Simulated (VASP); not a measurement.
# Ti2Al3Ni (P4/mmm) in VASP: relaxation of cell and atoms with PBE

Aim: the relaxation of cell and atoms of Ti2Al3Ni with PBE.

Everything below comes from runs of VASP 6.6.1. Logs are shortened: lines on timing, memory, paths and dates and some standing lists are left out, and cuts for length are marked.

### Step 1. The cell of the first run

The structure is tetragonal, space group P4/mmm (No. 123). Conventional cell: a = 2.839 Å, b = 2.839 Å, c = 11.042 Å, α = 90.00°, β = 90.00°, γ = 90.00°. Within 3.7 Å of Ti (site symmetry 4mm) lie 8 Al at 2.82 to 2.87 Å and 4 Ti at 2.84 Å and 1 Ni at 3.47 Å. Al (site symmetry 4mm) has 4 Ni at 2.50 Å and 4 Ti at 2.82 Å and 5 Al at 2.84 to 2.98 Å within 3.3 Å. Within 3.7 Å of Al (site symmetry 4/mmm) lie 4 Al at 2.84 Å and 8 Ti at 2.87 Å. Within 3.3 Å of Ni (site symmetry 4/mmm) lie 8 Al at 2.50 Å and 4 Ni at 2.84 Å.

### Step 2. Relaxation of cell and atoms, PBE

INCAR reads:

```
ALGO = Normal
EDIFF = 1E-7
EDIFFG = -0.01
ENCUT = 600
GGA = PE
GGA_COMPAT = F
IBRION = 2
ISIF = 3
ISMEAR = 0
LASPH = T
LCHARG = F
LREAL = F
LWAVE = F
NELM = 120
NELMIN = 4
NSW = 100
PREC = Accurate
SIGMA = 0.1
```

KPOINTS reads:

```
k-points
0
Gamma
  14 14 4
```

POSCAR reads:

```
Ti2Al3Ni
1.0
    2.8392546011      0.0000000000      0.0000000000
    0.0000000000      2.8392546011      0.0000000000
    0.0000000000      0.0000000000     11.0415803170
Ti Al Ni
2 3 1
Direct
    0.5000000000      0.5000000000      0.8145164669
    0.5000000000      0.5000000000      0.1854835331
    0.0000000000      0.0000000000      0.3651374882
    0.0000000000      0.0000000000      0.6348625118
    0.0000000000      0.0000000000      0.0000000000
    0.5000000000      0.5000000000      0.5000000000
```

Potentials or basis: VASP PAW PBE potentials, release 64 (Ti_sv, Al, Ni).

Command:

```bash
$ cat potpaw_PBE.64/Ti_sv/POTCAR potpaw_PBE.64/Al/POTCAR potpaw_PBE.64/Ni/POTCAR > POTCAR
$ mpirun -np 1 vasp_std > vasp.out
```

OUTCAR:

```text
EDIFF = 1E-7
   EDIFFG = -0.01
   ENCUT = 600
   GGA = PE
   IBRION = 2
   ISIF = 3
   ISMEAR = 0
   LASPH = T
   LREAL = F
   NELM = 120
   NELMIN = 4
   NSW = 100
   PREC = Accurate

 ion  position               nearest neighbor table
   1  0.500  0.500  0.815-   4 2.82   4 2.82   4 2.82   4 2.82   5 2.87   5 2.87   5 2.87   5 2.87

   2  0.500  0.500  0.185-   3 2.82   3 2.82   3 2.82   3 2.82   5 2.87   5 2.87   5 2.87   5 2.87

   3  0.000  0.000  0.365-   6 2.50   6 2.50   6 2.50   6 2.50   2 2.82   2 2.82   2 2.82   2 2.82
                             4 2.98
   4  0.000  0.000  0.635-   6 2.50   6 2.50   6 2.50   6 2.50   1 2.82   1 2.82   1 2.82   1 2.82
                             3 2.98
   5  0.000  0.000  0.000-   1 2.87   2 2.87   1 2.87   2 2.87   1 2.87   2 2.87   1 2.87   2 2.87

   6  0.500  0.500  0.500-   3 2.50   4 2.50   3 2.50   4 2.50   3 2.50   4 2.50   3 2.50   4 2.50

  LATTYP: Found a simple tetragonal cell.
 ALAT       =     2.8392546011
 C/A-ratio  =     3.8889010914

  Lattice vectors:

 A1 = (   2.8392546011,   0.0000000000,   0.0000000000)
 A2 = (   0.0000000000,   2.8392546011,   0.0000000000)
 A3 = (   0.0000000000,   0.0000000000,  11.0415803170)

Analysis of symmetry for initial positions (statically):
=====================================================================
 Subroutine PRICEL returns:
 Original cell was already a primitive cell.

 Routine SETGRP: Setting up the symmetry group for a
 simple tetragonal supercell.

 Subroutine GETGRP returns: Found 16 space group operations
 (whereof 16 operations were pure point group operations)
 out of a pool of 16 trial point group operations.

The static configuration has the point symmetry D_4h.

Analysis of symmetry for dynamics (positions and initial velocities):
=====================================================================
 Subroutine PRICEL returns:
 Original cell was already a primitive cell.

 Routine SETGRP: Setting up the symmetry group for a
 simple tetragonal supercell.

 Subroutine GETGRP returns: Found 16 space group operations
 (whereof 16 operations were pure point group operations)
 out of a pool of 16 trial point group operations.

The dynamic configuration has the point symmetry D_4h.

 Subroutine INISYM returns: Found 16 space group operations
 (whereof 16 operations are pure point group operations),
 and found     1 'primitive' translations

----------------------------------------------------------------------------------------

                                     Primitive cell

  volume of cell :      89.0102

  direct lattice vectors                    reciprocal lattice vectors
     2.839254601  0.000000000  0.000000000     0.352205117  0.000000000  0.000000000
     0.000000000  2.839254601  0.000000000     0.000000000  0.352205117  0.000000000
     0.000000000  0.000000000 11.041580317     0.000000000  0.000000000  0.090566746

  length of vectors
     2.839254601  2.839254601 11.041580317     0.352205117  0.352205117  0.090566746

  position of ions in fractional coordinates (direct lattice)
     0.500000000  0.500000000  0.814516467
     0.500000000  0.500000000  0.185483533
     0.000000000  0.000000000  0.365137488
     0.000000000  0.000000000  0.634862512
     0.000000000  0.000000000  0.000000000
     0.500000000  0.500000000  0.500000000

  ion indices of the primitive-cell ions
   primitive index   ion index
                 1           1
                 2           2
                 3           3
                 4           4
                 5           5
                 6           6

----------------------------------------------------------------------------------------

 KPOINTS: k-points

Automatic generation of k-mesh.
 Grid dimensions read from file:
 generate k-points for:   14   14    4

 Generating k-lattice:

  Cartesian coordinates                     Fractional coordinates (reciprocal lattice)
     0.025157508  0.000000000  0.000000000     0.071428571  0.000000000  0.000000000
     0.000000000  0.025157508  0.000000000     0.000000000  0.071428571  0.000000000
     0.000000000  0.000000000  0.022641686     0.000000000  0.000000000  0.250000000

  Length of vectors
     0.025157508  0.025157508  0.022641686

  Shift w.r.t. Gamma in fractional coordinates (k-lattice)
     0.000000000  0.000000000  0.000000000

 Subroutine IBZKPT returns following result:
 ===========================================

 Found    108 irreducible k-points:

 Following reciprocal coordinates:
            Coordinates               Weight
  0.000000  0.000000  0.000000      1.000000
  0.071429  0.000000  0.000000      4.000000
  0.142857  0.000000  0.000000      4.000000
  0.214286  0.000000  0.000000      4.000000
  0.285714  0.000000  0.000000      4.000000
  0.357143  0.000000  0.000000      4.000000
[... 16 lines left out ...]
  0.285714  0.214286  0.000000      8.000000
  0.357143  0.214286  0.000000      8.000000
 [... further k-points ...]
   k-points           NKPTS =    108   k-points in BZ     NKDIM =    108   number of bands    NBANDS=     25
   number of dos      NEDOS =    301   number of ions     NIONS =      6
   total plane-waves  NPLWV =  51840
   dimension x,y,z NGX =    24 NGY =   24 NGZ =   90
   dimension x,y,z NGXF=    48 NGYF=   48 NGZF=  180
   ions per type =               2   3   1
   NGX,Y,Z   is equivalent  to a cutoff of  14.05, 14.05, 13.55 a.u.
   NGXF,Y,Z  is equivalent  to a cutoff of  28.11, 28.11, 27.10 a.u.
 SYSTEM =  unknown system
   PREC   = accura    normal or accurate (medium, high low for compatibility)
   ISTART =      0    job   : 0-new  1-cont  2-samecut
   ICHARG =      2    charge: 1-file 2-atom 10-const
   ISPIN  =      1    spin polarized calculation?
   LNONCOLLINEAR =      F non collinear calculations
   LSORBIT =      F    spin-orbit coupling
   LASPH  =      T    aspherical Exc in radial PAW
   ENCUT  =  600.0 eV  44.10 Ry    6.64 a.u.   5.67  5.67 22.05*2*pi/ulx,y,z
   NELM   =    120;   NELMIN=  4; NELMDL= -5     # of ELM steps
   EDIFF  = 0.1E-06   stopping-criterion for ELM
   LREAL  =      F    real-space projection
   EDIFFG = -.1E-01   stopping-criterion for IOM
   NSW    =    100    number of steps for IOM
   IBRION =      2    ionic relax: 0-MD 1-quasi-New 2-CG
   NFREE  =      1    steps in history (QN), initial steepest desc. (CG)
   ISIF   =      3    stress and relaxation
   ISYM   =      2    0-nonsym 1-usesym 2-fastsym
   POTIM  = 0.5000    time-step for ionic-motion
   TEBEG  =    0.0;   TEEND  =   0.0 temperature during run
   PSTRESS=    0.0 pullay stress
   NELECT =      43.0000    total number of electrons
   NUPDOWN=      -1.0000    fix difference up-down
   EMIN   =  10.00;   EMAX   =-10.00  energy-range for DOS
   EFERMI =   0.00;   METHOD = LEGACY
   ISMEAR =     0;   SIGMA  =   0.10  broadening in eV -4-tet -1-fermi 0-gaus
   EFERMI_NEDOS =   21; number of points for ismear=-14 and -15
   IALGO  =     38    algorithm
   IMIX   =      4    mixing-type and parameters
     AMIX     =   0.40;   BMIX     =  1.00
     AMIX_MAG =   1.60;   BMIX_MAG =  1.00
  volume/ion in A,a.u.               =      14.84       100.11
  Fermi-wavevector in a.u.,A,eV,Ry     =   1.284550  2.427448 22.450548  1.650069
  Thomas-Fermi vector in A             =   2.416737
   LORBIT       =      0    0 simple, 1 ext, 2 COOP (PROOUT), +10 PAW based schemes
   GGA     = PE    functional components
   LHFCALC =     F    Hartree Fock is set to
   AEXX    =    0.0000 exact exchange contribution
   IVDW    =     0    specifies the selected vdW correction
   LEPSILON=     F    determine dielectric tensor
   LRPA    =     F    only Hartree local field effects (RPA)
 conjugate gradient relaxation of ions
 non-spin polarized calculation
 Gauss-broadening in eV      SIGMA  =   0.10
  energy-cutoff  :      600.00
  volume of cell :       89.01
 maximum number of plane-waves:      3024
 NGX is ok and might be reduce to    24
   NGX = 11   NGY = 11   NGZ = 45

--------------------------------------- Ionic step        1  -------------------------------------------

 number of electron      42.9999993 magnetization

 Free energy of the ion-electron system (eV)
  ---------------------------------------------------
  ext. energy  EPLUGINS =         0.00000000
  ---------------------------------------------------
  free energy    TOTEN  =       -35.41087950 eV

  energy without entropy =      -35.39549872  energy(sigma->0) =      -35.40318911

------------------------ aborting loop because EDIFF is reached ----------------------------------------

  FORCE on cell =-STRESS in cart. coord.  units (eV):
  Direction    XX          YY          ZZ          XY          YZ          ZX
  --------------------------------------------------------------------------------------
  -------------------------------------------------------------------------------------
  Total        0.0259821      0.0259821     -0.1202977      0.0000000     -0.0000000     -0.0000000
  in kB        0.4676766      0.4676766     -2.1653502      0.0000000     -0.0000000     -0.0000000
  external PRESSURE =      -0.4099990 kB  Pullay stress =       0.0000000 kB
[... 225 lines left out ...]
  energy  without entropy=      -35.3966909846  energy(sigma->0) =      -35.40482392

--------------------------------------- Ionic step        7  -------------------------------------------

 number of electron      43.0000000 magnetization

 Free energy of the ion-electron system (eV)
  ---------------------------------------------------
  ext. energy  EPLUGINS =         0.00000000
  ---------------------------------------------------
  free energy    TOTEN  =       -35.41297777 eV

  energy without entropy =      -35.39668300  energy(sigma->0) =      -35.40483039

 E-fermi :   8.7765     XC(G=0): -11.3036

 val. band max:        8.7709023198   @ k =   0.3571   0.0000   0.0000
 cond. band min:       8.7818037152   @ k =   0.2857   0.2857   0.0000
 fundamental gap:      0.0109013954
 Fermi energy:         8.7765281706

 k-point     1 :       0.0000    0.0000    0.0000
  band No.  band energies     occupation
      1     -47.8665      2.00000
      2     -47.8662      2.00000
      3     -24.2842      2.00000
      4     -24.2752      2.00000
      5     -23.8332      2.00000
      6     -23.8332      2.00000
[... 661 lines left out ...]
     24       9.5510      0.00000
     25       9.8785      0.00000

 [... further k-points ...]

------------------------ aborting loop because EDIFF is reached ----------------------------------------

  FORCE on cell =-STRESS in cart. coord.  units (eV):
  Direction    XX          YY          ZZ          XY          YZ          ZX
  --------------------------------------------------------------------------------------
  -------------------------------------------------------------------------------------
  Total        0.0029290      0.0029290      0.0500442      0.0000000      0.0000000      0.0000000
  in kB        0.0527683      0.0527683      0.9015850      0.0000000      0.0000000      0.0000000
  external PRESSURE =       0.3357072 kB  Pullay stress =       0.0000000 kB
[... 21 lines left out ...]
  FREE ENERGIE OF THE ION-ELECTRON SYSTEM (eV)
  ---------------------------------------------------
  free  energy   TOTEN  =       -35.4129777704 eV

  energy  without entropy=      -35.3966830044  energy(sigma->0) =      -35.40483039

 reached required accuracy - stopping structural energy minimisation
```

Wall time 11 min (1 thread of Intel Xeon 6975P-C (Granite Rapids), shared host); peak memory 0.45 GiB.

What came out:

```yaml
Free_energy: -35.4130 eV
Relaxed_volume: 14.82 Å³/atom
Relaxed_cell: a = 2.843 Å, b = 2.843 Å, c = 11.001 Å, α = 90.00°, β = 90.00°, γ = 90.00°
Space_group_after_relaxing_to_0.1_Å: P4/mmm (No. 123)
Energy_gained_by_relaxing: 0.3 meV/atom
Ionic_steps: 7
Pressure_after_relaxing: 0.0 GPa
Largest_force_after_relaxing: 0.004 eV/Å
Band_gap_on_the_k_mesh: zero (an odd number of electrons rules out a gap without spin polarisation)
```

Forces in eV/Å, atoms in the order of the input:
```
Ti   0.000  0.000  0.003
Ti   0.000  0.000 -0.003
Al   0.000  0.000  0.004
Al   0.000  0.000 -0.004
Al   0.000  0.000  0.000
Ni   0.000  0.000  0.000
```

Step by step:
```csv
step,energy change (eV),largest force (eV/Å),pressure (GPa),volume (Å³)
1,0.0000,0.1016,-0.04,89.01
2,-0.0012,0.0653,0.04,88.96
3,-0.0018,0.0328,0.13,88.90
4,-0.0019,0.0238,-0.14,89.09
5,-0.0019,0.0251,-0.11,89.06
6,-0.0021,0.0112,-0.04,89.00
7,-0.0021,0.0037,0.03,88.93
```

Final structure:
```
CELL_PARAMETERS angstrom
2.84328 0.00000 0.00000
0.00000 2.84328 0.00000
0.00000 0.00000 11.00063
ATOMIC_POSITIONS crystal
Ti 0.50000 0.50000 0.81606
Ti 0.50000 0.50000 0.18394
Al 0.00000 0.00000 0.36533
Al 0.00000 0.00000 0.63467
Al 0.00000 0.00000 0.00000
Ni 0.50000 0.50000 0.50000
```

Levels at points of the mesh, in eV from the Fermi level:
```
           k point  band 18  band 19  band 20  band 21  band 22  band 23  band 24  band 25
(0.00, 0.00, 0.00)    -1.39    -0.80    -0.71    -0.20     0.29     1.62     1.78     1.78
(0.50, 0.00, 0.00)    -1.90    -1.71    -1.41    -0.77    -0.65    -0.32     1.69     1.72
(0.50, 0.50, 0.00)    -1.34    -0.90    -0.66    -0.66     0.06     0.66     1.86     1.86
(0.00, 0.00, 0.50)    -1.39    -0.80    -0.71    -0.69     0.51     1.55     1.81     1.81
(0.50, 0.00, 0.50)    -1.96    -1.71    -1.38    -1.22    -0.47    -0.31     1.43     1.70
(0.50, 0.50, 0.50)    -1.85    -0.90    -0.20     0.25     0.25     0.57     0.57     0.98
```
